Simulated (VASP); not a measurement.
## ZrOs: single point with PBE

ZrOs:

```
CELL_PARAMETERS angstrom
3.28223 0.00000 0.00000
0.00000 3.28223 0.00000
0.00000 0.00000 3.28223
ATOMIC_POSITIONS crystal
Zr 0.50000 0.50000 0.50000
Os 0.00000 0.00000 0.00000
```

| Quantity | Value |
| --- | --- |
| Program | VASP 6.6.1 |
| Task | single point |
| Functional | PBE |
| Potentials or basis | VASP PAW PBE potentials, release 64 (Zr_sv, Os) |
| Cutoff | 520 eV |
| k mesh | 14 × 14 × 14 |
| Occupations | gaussian, width 0.1 eV |
| Spin | no spin polarisation |
| Dipole correction | no |
| Further INCAR settings | ALGO = Normal; EDIFF = 1e-06; NBANDS = 17 |

| Property | Result |
| --- | --- |
| Pressure | -0.1 GPa |
| Band gap on the k mesh | none (metal or under the smearing width) |

Levels at points of the mesh, in eV from the Fermi level:
```
           k point  band 7  band 8  band 9  band 10  band 11  band 12  band 13  band 14
(0.00, 0.00, 0.00)   -5.05   -1.56   -1.56    -1.56     2.11     2.11     5.07     5.07
(0.50, 0.00, 0.00)   -3.39   -1.65   -1.65    -1.05    -0.68     0.98     0.98     1.00
(0.50, 0.50, 0.00)   -3.23   -3.23    0.50     0.57     1.15     1.15     2.75     4.97
(0.50, 0.50, 0.50)   -2.86   -2.09   -2.09    -2.09     0.59     0.59     3.81     5.14
```

It took 31 s on 1 thread of Intel(R) Xeon(R) Platinum 8559C (Emerald Rapids), on a shared host, peak memory 0.19 GiB.

Spin-orbit coupling is left out, which matters for the levels of Os.
